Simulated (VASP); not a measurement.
# Cd3Ir: single point with PBE

The system is Cd3Ir.

```
CELL_PARAMETERS angstrom
-2.06041 2.06041 4.40893
2.06041 -2.06041 4.40893
2.06041 2.06041 -4.40893
ATOMIC_POSITIONS crystal
Cd 0.74941 0.26513 0.50905
Cd 0.23160 0.74238 0.49009
Cd 0.50717 0.49505 0.00535
Ir 0.01182 0.99743 0.99551
```

The cell comes from a database or a generator and needn't be the stable form of this composition.

The cell isn't the ideal one: all atoms moved at random, sigma 0.05 Å a component.

* Program: VASP 6.6.1
* Task: single point
* Functional: PBE
* Potentials or basis: VASP PAW PBE potentials, release 64 (Cd, Ir)
* Cutoff: 520 eV
* k mesh: 7 × 7 × 9
* Occupations: fermi-dirac, width 0.05 eV
* Spin: no spin polarisation
* Further INCAR settings: ALGO = Normal; EDIFF = 1e-07; NBANDS = 30

The pressure is 0.5 GPa, the largest force is 0.454 eV/Å and the band gap on the k mesh is none (metal or under the smearing width).

Forces in eV/Å, atoms in the order of the input:
```
Cd  -0.293 -0.022  0.014
Cd   0.119  0.224  0.377
Cd  -0.009 -0.206 -0.136
Ir   0.183  0.005 -0.255
```

Stress tensor (GPa, compression positive):
```
 0.34  0.10 -0.40
 0.10  1.04  0.23
-0.40  0.23  0.24
```

Levels at points of the mesh, in eV from the Fermi level:
| k point | band 20 | band 21 | band 22 | band 23 | band 24 | band 25 | band 26 | band 27 |
| --- | --- | --- | --- | --- | --- | --- | --- | --- |
| (0.00, 0.00, 0.00) | -1.72 | -0.70 | -0.54 | 3.46 | 3.90 | 3.98 | 4.02 | 4.44 |

It took 6.6 min on 1 thread of Intel(R) Xeon(R) Platinum 8488C (Sapphire Rapids), on a shared host, peak memory 0.55 GiB.

Spin-orbit coupling is left out, which matters for the levels of Ir.
